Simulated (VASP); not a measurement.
# Sr2Rh (Fm-3m) in VASP: a series of runs

The runs below take Sr2Rh through single point, with LDA, PBEsol, BLYP.

All numbers are computed with VASP 6.6.1; they aren't measurements. Logs are shortened: lines on timing, memory, paths and dates and some standing lists are left out, and cuts for length are marked.

## Step 1: The cell of the first run

It takes space group Fm-3m (No. 225, cubic). The conventional cell has a = 7.302 Å, b = 7.302 Å, c = 7.302 Å, α = 90.00°, β = 90.00°, γ = 90.00°. Within 4.2 Å of Sr (site symmetry -43m) lie 4 Rh at 3.16 Å and 6 Sr at 3.65 Å. Within 4.2 Å of Rh (site symmetry m-3m) lie 8 Sr at 3.16 Å.

## Step 2: Single point, LDA

Input file INCAR:

```
SYSTEM = Sr2Rh
  PREC = Accurate
  ENCUT = 520
  EDIFF = 1E-6
  ISMEAR = 1
  SIGMA = 0.1
  LREAL = .FALSE.
  LASPH = .TRUE.
  NELM = 100
  ALGO = Normal
  ISIF = 2
  LWAVE = .FALSE.
  LCHARG = .FALSE.
  NBANDS = 24
```

Input file KPOINTS:

```
regular mesh
0
G
  8 8 8
  0 0 0
```

Input file POSCAR:

```
Sr2Rh
1.0
    0.0000000000      3.6509550000      3.6509550000
    3.6509550000      0.0000000000      3.6509550000
    3.6509550000      3.6509550000      0.0000000000
Sr Rh
2 1
Direct
    0.7500000000      0.7500000000      0.7500000000
    0.2500000000      0.2500000000      0.2500000000
    0.0000000000      0.0000000000      0.0000000000
```

Potentials or basis: VASP PAW LDA potentials, release 64 (Sr_sv, Rh_pv).

Started as:

```
> cat potpaw_LDA.64/Sr_sv/POTCAR potpaw_LDA.64/Rh_pv/POTCAR > POTCAR
> mpirun -np 1 vasp_std > vasp.out
```

OUTCAR:

```text
SYSTEM = Sr2Rh
   PREC = Accurate
   ENCUT = 520
   EDIFF = 1E-6
   ISMEAR = 1
   LREAL = .FALSE.
   LASPH = .TRUE.
   NELM = 100
   ISIF = 2

 ion  position               nearest neighbor table
   1  0.750  0.750  0.750-   3 3.16   3 3.16   3 3.16   3 3.16   2 3.65   2 3.65   2 3.65   2 3.65
                             2 3.65   2 3.65
   2  0.250  0.250  0.250-   3 3.16   3 3.16   3 3.16   3 3.16   1 3.65   1 3.65   1 3.65   1 3.65
                             1 3.65   1 3.65
   3  0.000  0.000  0.000-   1 3.16   1 3.16   1 3.16   1 3.16   2 3.16   2 3.16   2 3.16   2 3.16

  LATTYP: Found a face centered cubic cell.
 ALAT       =     7.3019100000

  Lattice vectors:

 A1 = (   0.0000000000,   3.6509550000,   3.6509550000)
 A2 = (   3.6509550000,   0.0000000000,   3.6509550000)
 A3 = (   3.6509550000,   3.6509550000,   0.0000000000)

Analysis of symmetry for initial positions (statically):
=====================================================================
 Subroutine PRICEL returns:
 Original cell was already a primitive cell.

 Routine SETGRP: Setting up the symmetry group for a
 face centered cubic supercell.

 Subroutine GETGRP returns: Found 48 space group operations
 (whereof 48 operations were pure point group operations)
 out of a pool of 48 trial point group operations.

The static configuration has the point symmetry O_h .

Analysis of symmetry for dynamics (positions and initial velocities):
=====================================================================
 Subroutine PRICEL returns:
 Original cell was already a primitive cell.

 Routine SETGRP: Setting up the symmetry group for a
 face centered cubic supercell.

 Subroutine GETGRP returns: Found 48 space group operations
 (whereof 48 operations were pure point group operations)
 out of a pool of 48 trial point group operations.

The dynamic configuration has the point symmetry O_h .

 Subroutine INISYM returns: Found 48 space group operations
 (whereof 48 operations are pure point group operations),
 and found     1 'primitive' translations

----------------------------------------------------------------------------------------

                                     Primitive cell

  volume of cell :      97.3306

  direct lattice vectors                    reciprocal lattice vectors
     0.000000000  3.650955000  3.650955000    -0.136950469  0.136950469  0.136950469
     3.650955000  0.000000000  3.650955000     0.136950469 -0.136950469  0.136950469
     3.650955000  3.650955000  0.000000000     0.136950469  0.136950469 -0.136950469

  length of vectors
     5.163230077  5.163230077  5.163230077     0.237205171  0.237205171  0.237205171

  position of ions in fractional coordinates (direct lattice)
     0.750000000  0.750000000  0.750000000
     0.250000000  0.250000000  0.250000000
     0.000000000  0.000000000  0.000000000

  ion indices of the primitive-cell ions
   primitive index   ion index
                 1           1
                 2           2
                 3           3

----------------------------------------------------------------------------------------

 KPOINTS: regular mesh

Automatic generation of k-mesh.
 Grid dimensions read from file:
 generate k-points for:    8    8    8

 Generating k-lattice:

  Cartesian coordinates                     Fractional coordinates (reciprocal lattice)
    -0.017118809  0.017118809  0.017118809     0.125000000  0.000000000  0.000000000
     0.017118809 -0.017118809  0.017118809     0.000000000  0.125000000  0.000000000
     0.017118809  0.017118809 -0.017118809     0.000000000  0.000000000  0.125000000

  Length of vectors
     0.029650646  0.029650646  0.029650646

  Shift w.r.t. Gamma in fractional coordinates (k-lattice)
     0.000000000  0.000000000  0.000000000

 Subroutine IBZKPT returns following result:
 ===========================================

 Found     29 irreducible k-points:

 Following reciprocal coordinates:
            Coordinates               Weight
  0.000000  0.000000  0.000000      1.000000
  0.125000  0.000000  0.000000      8.000000
  0.250000  0.000000  0.000000      8.000000
  0.375000  0.000000  0.000000      8.000000
  0.500000  0.000000  0.000000      4.000000
  0.125000  0.125000  0.000000      6.000000
[... 16 lines left out ...]
  0.500000  0.250000  0.125000     48.000000
 -0.375000  0.250000  0.125000     24.000000
 [... further k-points ...]
   k-points           NKPTS =     29   k-points in BZ     NKDIM =     29   number of bands    NBANDS=     24
   number of dos      NEDOS =    301   number of ions     NIONS =      3
   total plane-waves  NPLWV =  64000
   dimension x,y,z NGX =    40 NGY =   40 NGZ =   40
   dimension x,y,z NGXF=    80 NGYF=   80 NGZF=   80
   ions per type =               2   1
   NGX,Y,Z   is equivalent  to a cutoff of  12.88, 12.88, 12.88 a.u.
   NGXF,Y,Z  is equivalent  to a cutoff of  25.76, 25.76, 25.76 a.u.
 SYSTEM =  Sr2Rh
   PREC   = accura    normal or accurate (medium, high low for compatibility)
   ISTART =      0    job   : 0-new  1-cont  2-samecut
   ICHARG =      2    charge: 1-file 2-atom 10-const
   ISPIN  =      1    spin polarized calculation?
   LNONCOLLINEAR =      F non collinear calculations
   LSORBIT =      F    spin-orbit coupling
   LASPH  =      T    aspherical Exc in radial PAW
   ENCUT  =  520.0 eV  38.22 Ry    6.18 a.u.   9.60  9.60  9.60*2*pi/ulx,y,z
   NELM   =    100;   NELMIN=  2; NELMDL= -5     # of ELM steps
   EDIFF  = 0.1E-05   stopping-criterion for ELM
   LREAL  =      F    real-space projection
   EDIFFG = 0.1E-04   stopping-criterion for IOM
   NSW    =      0    number of steps for IOM
   IBRION =     -1    ionic relax: 0-MD 1-quasi-New 2-CG
   NFREE  =      0    steps in history (QN), initial steepest desc. (CG)
   ISIF   =      2    stress and relaxation
   ISYM   =      2    0-nonsym 1-usesym 2-fastsym
   POTIM  = 0.5000    time-step for ionic-motion
   TEBEG  =    0.0;   TEEND  =   0.0 temperature during run
   PSTRESS=    0.0 pullay stress
   NELECT =      35.0000    total number of electrons
   NUPDOWN=      -1.0000    fix difference up-down
   EMIN   =  10.00;   EMAX   =-10.00  energy-range for DOS
   EFERMI =   0.00;   METHOD = LEGACY
   ISMEAR =     1;   SIGMA  =   0.10  broadening in eV -4-tet -1-fermi 0-gaus
   EFERMI_NEDOS =   21; number of points for ismear=-14 and -15
   IALGO  =     38    algorithm
   IMIX   =      4    mixing-type and parameters
     AMIX     =   0.40;   BMIX     =  1.00
     AMIX_MAG =   1.60;   BMIX_MAG =  1.00
  volume/ion in A,a.u.               =      32.44       218.94
  Fermi-wavevector in a.u.,A,eV,Ry     =   1.164165  2.199952 18.439691  1.355279
  Thomas-Fermi vector in A             =   2.300706
   LORBIT       =      0    0 simple, 1 ext, 2 COOP (PROOUT), +10 PAW based schemes
   GGA     = CA    functional components
   LHFCALC =     F    Hartree Fock is set to
   AEXX    =    0.0000 exact exchange contribution
   IVDW    =     0    specifies the selected vdW correction
   LEPSILON=     F    determine dielectric tensor
   LRPA    =     F    only Hartree local field effects (RPA)
 non-spin polarized calculation
 Methfessel and Paxton  Order N= 1 SIGMA  =   0.10
  energy-cutoff  :      520.00
  volume of cell :       97.33
 maximum number of plane-waves:      2685
 NGX is ok and might be reduce to    40
   NGX = 19   NGY = 19   NGZ = 19

 number of electron      35.0000003 magnetization

 Free energy of the ion-electron system (eV)
  ---------------------------------------------------
  ext. energy  EPLUGINS =         0.00000000
  ---------------------------------------------------
  free energy    TOTEN  =       -12.73135128 eV

  energy without entropy =      -12.73292490  energy(sigma->0) =      -12.73187582

 E-fermi :   2.8843     XC(G=0):  -9.2564

 val. band max:        2.8735219434   @ k =   0.2500   0.2500   0.0000
 cond. band min:       2.9109375610   @ k =   0.5000   0.2500   0.1250
 fundamental gap:      0.0374156176
 Fermi energy:         2.8842635278

 k-point     1 :       0.0000    0.0000    0.0000
  band No.  band energies     occupation
      1     -41.8335      2.00000
      2     -41.8335      2.00000
      3     -41.8335      2.00000
      4     -32.2484      2.00000
      5     -32.1371      2.00000
      6     -14.5440      2.00000
[... 16 lines left out ...]
     23       7.8086      0.00000
     24       9.5367      0.00000

 k-point     2 :       0.1250    0.0000    0.0000
  band No.  band energies     occupation
      1     -41.8335      2.00000
      2     -41.8335      2.00000
      3     -41.8335      2.00000
      4     -32.2439      2.00000
      5     -32.1413      2.00000
      6     -14.5321      2.00000
[... 16 lines left out ...]
     23       8.2713      0.00000
     24       8.8046      0.00000

 k-point     3 :       0.2500    0.0000    0.0000
  band No.  band energies     occupation
      1     -41.8337      2.00000
      2     -41.8335      2.00000
      3     -41.8335      2.00000
      4     -32.2313      2.00000
      5     -32.1531      2.00000
      6     -14.4993      2.00000
[... 16 lines left out ...]
     23       7.5980      0.00000
     24       8.2683      0.00000

 k-point     4 :       0.3750    0.0000    0.0000
  band No.  band energies     occupation
      1     -41.8338      2.00000
      2     -41.8335      2.00000
      3     -41.8335      2.00000
      4     -32.2128      2.00000
      5     -32.1707      2.00000
      6     -14.4509      2.00000
[... 16 lines left out ...]
     23       6.6567      0.00000
     24       7.3819      0.00000

 k-point     5 :       0.5000    0.0000    0.0000
  band No.  band energies     occupation
      1     -41.8339      2.00000
      2     -41.8335      2.00000
      3     -41.8335      2.00000
      4     -32.1923      2.00000
      5     -32.1909      2.00000
      6     -14.3978      2.00000
[... 451 lines left out ...]
 k-point    22 :       0.3750    0.2500    0.1250
  band No.  band energies     occupation
      1     -41.8337      2.00000
      2     -41.8335      2.00000
      3     -41.8335      2.00000
      4     -32.2231      2.00000
      5     -32.1605      2.00000
      6     -14.5814      2.00000
[... 16 lines left out ...]
     23       7.1374      0.00000
     24       7.1728      0.00000

 k-point    23 :       0.5000    0.2500    0.1250
  band No.  band energies     occupation
      1     -41.8338      2.00000
      2     -41.8336      2.00000
      3     -41.8335      2.00000
      4     -32.2083      2.00000
      5     -32.1746      2.00000
      6     -14.5885      2.00000
[... 16 lines left out ...]
     23       6.5975      0.00000
     24       6.7835      0.00000

 k-point    24 :      -0.3750    0.2500    0.1250
  band No.  band energies     occupation
      1     -41.8338      2.00000
      2     -41.8336      2.00000
      3     -41.8335      2.00000
      4     -32.1916      2.00000
      5     -32.1909      2.00000
      6     -14.5695      2.00000
[... 16 lines left out ...]
     23       6.2351      0.00000
     24       6.6944      0.00000

 [... further k-points ...]
[... 5 lines left out ...]
  --------------------------------------------------------------------------------------
  -------------------------------------------------------------------------------------
  Total       -1.7937267     -1.7937267     -1.7937267     -0.0000000     -0.0000000     -0.0000000
  in kB      -29.5268702    -29.5268702    -29.5268702     -0.0000000     -0.0000000     -0.0000000
  external PRESSURE =     -29.5268702 kB  Pullay stress =       0.0000000 kB

 VOLUME and BASIS-vectors are now :
 -----------------------------------------------------------------------------
  energy-cutoff  :      520.00
  volume of cell :       97.33
      direct lattice vectors                 reciprocal lattice vectors
     0.000000000  3.650955000  3.650955000    -0.136950469  0.136950469  0.136950469
     3.650955000  0.000000000  3.650955000     0.136950469 -0.136950469  0.136950469
     3.650955000  3.650955000  0.000000000     0.136950469  0.136950469 -0.136950469

 POSITION                                       TOTAL-FORCE (eV/Angst)
 -----------------------------------------------------------------------------------
      5.47643      5.47643      5.47643         0.000000      0.000000      0.000000
      1.82548      1.82548      1.82548        -0.000000     -0.000000     -0.000000
      0.00000      0.00000      0.00000        -0.000000     -0.000000     -0.000000
 -----------------------------------------------------------------------------------
    total drift:                               -0.000000     -0.000000      0.000000

  FREE ENERGIE OF THE ION-ELECTRON SYSTEM (eV)
  ---------------------------------------------------
  free  energy   TOTEN  =       -12.7313512797 eV

  energy  without entropy=      -12.7329249014  energy(sigma->0) =      -12.73187582
```

Wall time 57 s (1 thread of AMD EPYC 7R43 (Zen 3), shared host); peak memory 0.2 GiB.

Results:

* Free energy: -12.7314 eV
* Pressure: -3.0 GPa
* Band gap on the k mesh: zero (an odd number of electrons rules out a gap without spin polarisation)

## Step 3: Single point, PBEsol

Input file INCAR:

```
PREC = Accurate
ENCUT = 520
EDIFF = 1E-6
ISMEAR = 1
SIGMA = 0.1
LREAL = False
LASPH = True
NELM = 80
ALGO = Normal
ISIF = 2
LWAVE = False
LCHARG = True
GGA = PS
LELF = True
LVHAR = True
NBANDS = 24
```

Input file KPOINTS:

```
Automatic mesh
0
Gamma
  8 8 8
```

POSCAR is that of step 2.

Potentials or basis: VASP PAW PBE potentials, release 64 (Sr_sv, Rh_pv).

Started as:

```
> cat potpaw_PBE.64/Sr_sv/POTCAR potpaw_PBE.64/Rh_pv/POTCAR > POTCAR
> mpirun -np 1 vasp_std > vasp.out
```

It took 66 s on 1 thread of AMD EPYC 7R43 (Zen 3), shared host; peak memory 0.23 GiB.

The run converged. Its results:

* Free energy: -11.9510 eV
* Pressure: -1.3 GPa
* Band gap on the k mesh: zero (an odd number of electrons rules out a gap without spin polarisation)

Levels at points of the mesh, in eV from the Fermi level:
```tsv
k point	band 13	band 14	band 15	band 16	band 17	band 18	band 19	band 20	band 21	band 22
(0.00, 0.00, 0.00)	-1.50	-1.50	-1.03	-1.03	-1.03	0.68	0.68	0.68	2.70	2.70
(0.50, 0.00, 0.00)	-1.26	-1.26	-1.19	-1.15	-1.15	-0.82	1.84	1.84	3.42	3.42
(0.50, 0.50, 0.00)	-1.64	-1.15	-1.15	-1.06	-0.95	-0.90	1.63	2.12	2.76	2.76
```

Caveat: the PAW data sets were made with another functional, which shifts forces and pressure a little.

## Step 4: Single point, BLYP

Input file INCAR:

```
SYSTEM = Sr2Rh
PREC     = Accurate       ! precision mode
ENCUT    = 520            ! plane-wave cutoff, eV
EDIFF    = 1E-7           ! SCF threshold, eV
ISMEAR   = 1              ! smearing method
SIGMA    = 0.1            ! smearing width, eV
LREAL    = .FALSE.        ! projectors in reciprocal space
LASPH    = .TRUE.         ! aspherical terms in the spheres
NELM     = 100            ! most SCF steps
ALGO     = Normal         ! electronic algorithm
ISIF     = 2              ! what is computed and relaxed
LWAVE    = .FALSE.        ! write WAVECAR
LCHARG   = .FALSE.        ! write CHGCAR
GGA      = B5             ! functional
ALDAX    = 1.0          
AGGAX    = 1.0          
AGGAC    = 1.0          
ALDAC    = 0.0          
NBANDS   = 24             ! bands
```

Input file KPOINTS:

```
regular mesh
0
G
  8 8 8
  0 0 0
```

POSCAR is that of step 3.

Started as:

```
> cat potpaw_PBE.64/Sr_sv/POTCAR potpaw_PBE.64/Rh_pv/POTCAR > POTCAR
> mpirun -np 1 vasp_std > vasp.out
```

Wall time 93 s (1 thread of AMD EPYC 7R43 (Zen 3), shared host); peak memory 0.24 GiB.

It converged, with:

* Free energy: -9.1274 eV
* Pressure: 2.2 GPa
* Band gap on the k mesh: zero (an odd number of electrons rules out a gap without spin polarisation)

Levels at points of the mesh, in eV from the Fermi level:
| k point | band 15 | band 16 | band 17 | band 18 | band 19 | band 20 | band 21 | band 22 |
| --- | --- | --- | --- | --- | --- | --- | --- | --- |
| (0.00, 0.00, 0.00) | -1.11 | -1.11 | -1.11 | 0.59 | 0.59 | 0.59 | 2.59 | 2.59 |
| (0.50, 0.00, 0.00) | -1.28 | -1.23 | -1.23 | -0.73 | 1.76 | 1.76 | 3.34 | 3.34 |
| (0.50, 0.50, 0.00) | -1.24 | -1.11 | -1.03 | -0.88 | 1.69 | 2.01 | 2.78 | 2.78 |

Caveat: the PAW data sets were made with another functional, which shifts forces and pressure a little.

## Step 5: The runs side by side

```csv
level,potentials or basis,gap on the mesh (eV),pressure (GPa)
LDA,"VASP PAW LDA potentials, release 64 (Sr_sv, Rh_pv)",none,-3.0
PBEsol,"VASP PAW PBE potentials, release 64 (Sr_sv, Rh_pv)",none,-1.3
BLYP,"VASP PAW PBE potentials, release 64 (Sr_sv, Rh_pv)",none,2.2
```

Alike in all rows: task single point; no spin polarisation; cell as given; k mesh 8 × 8 × 8; cutoff (eV) 520; smearing methfessel-paxton 0.1 eV.

Caveats: the PAW data sets were made with another functional, which shifts forces and pressure a little (at least some runs).

Total energies depend on the potentials used, so only differences within one code and one set of settings carry meaning.

The gap in the log of VASP goes by the Fermi energy; the results here count the filled bands.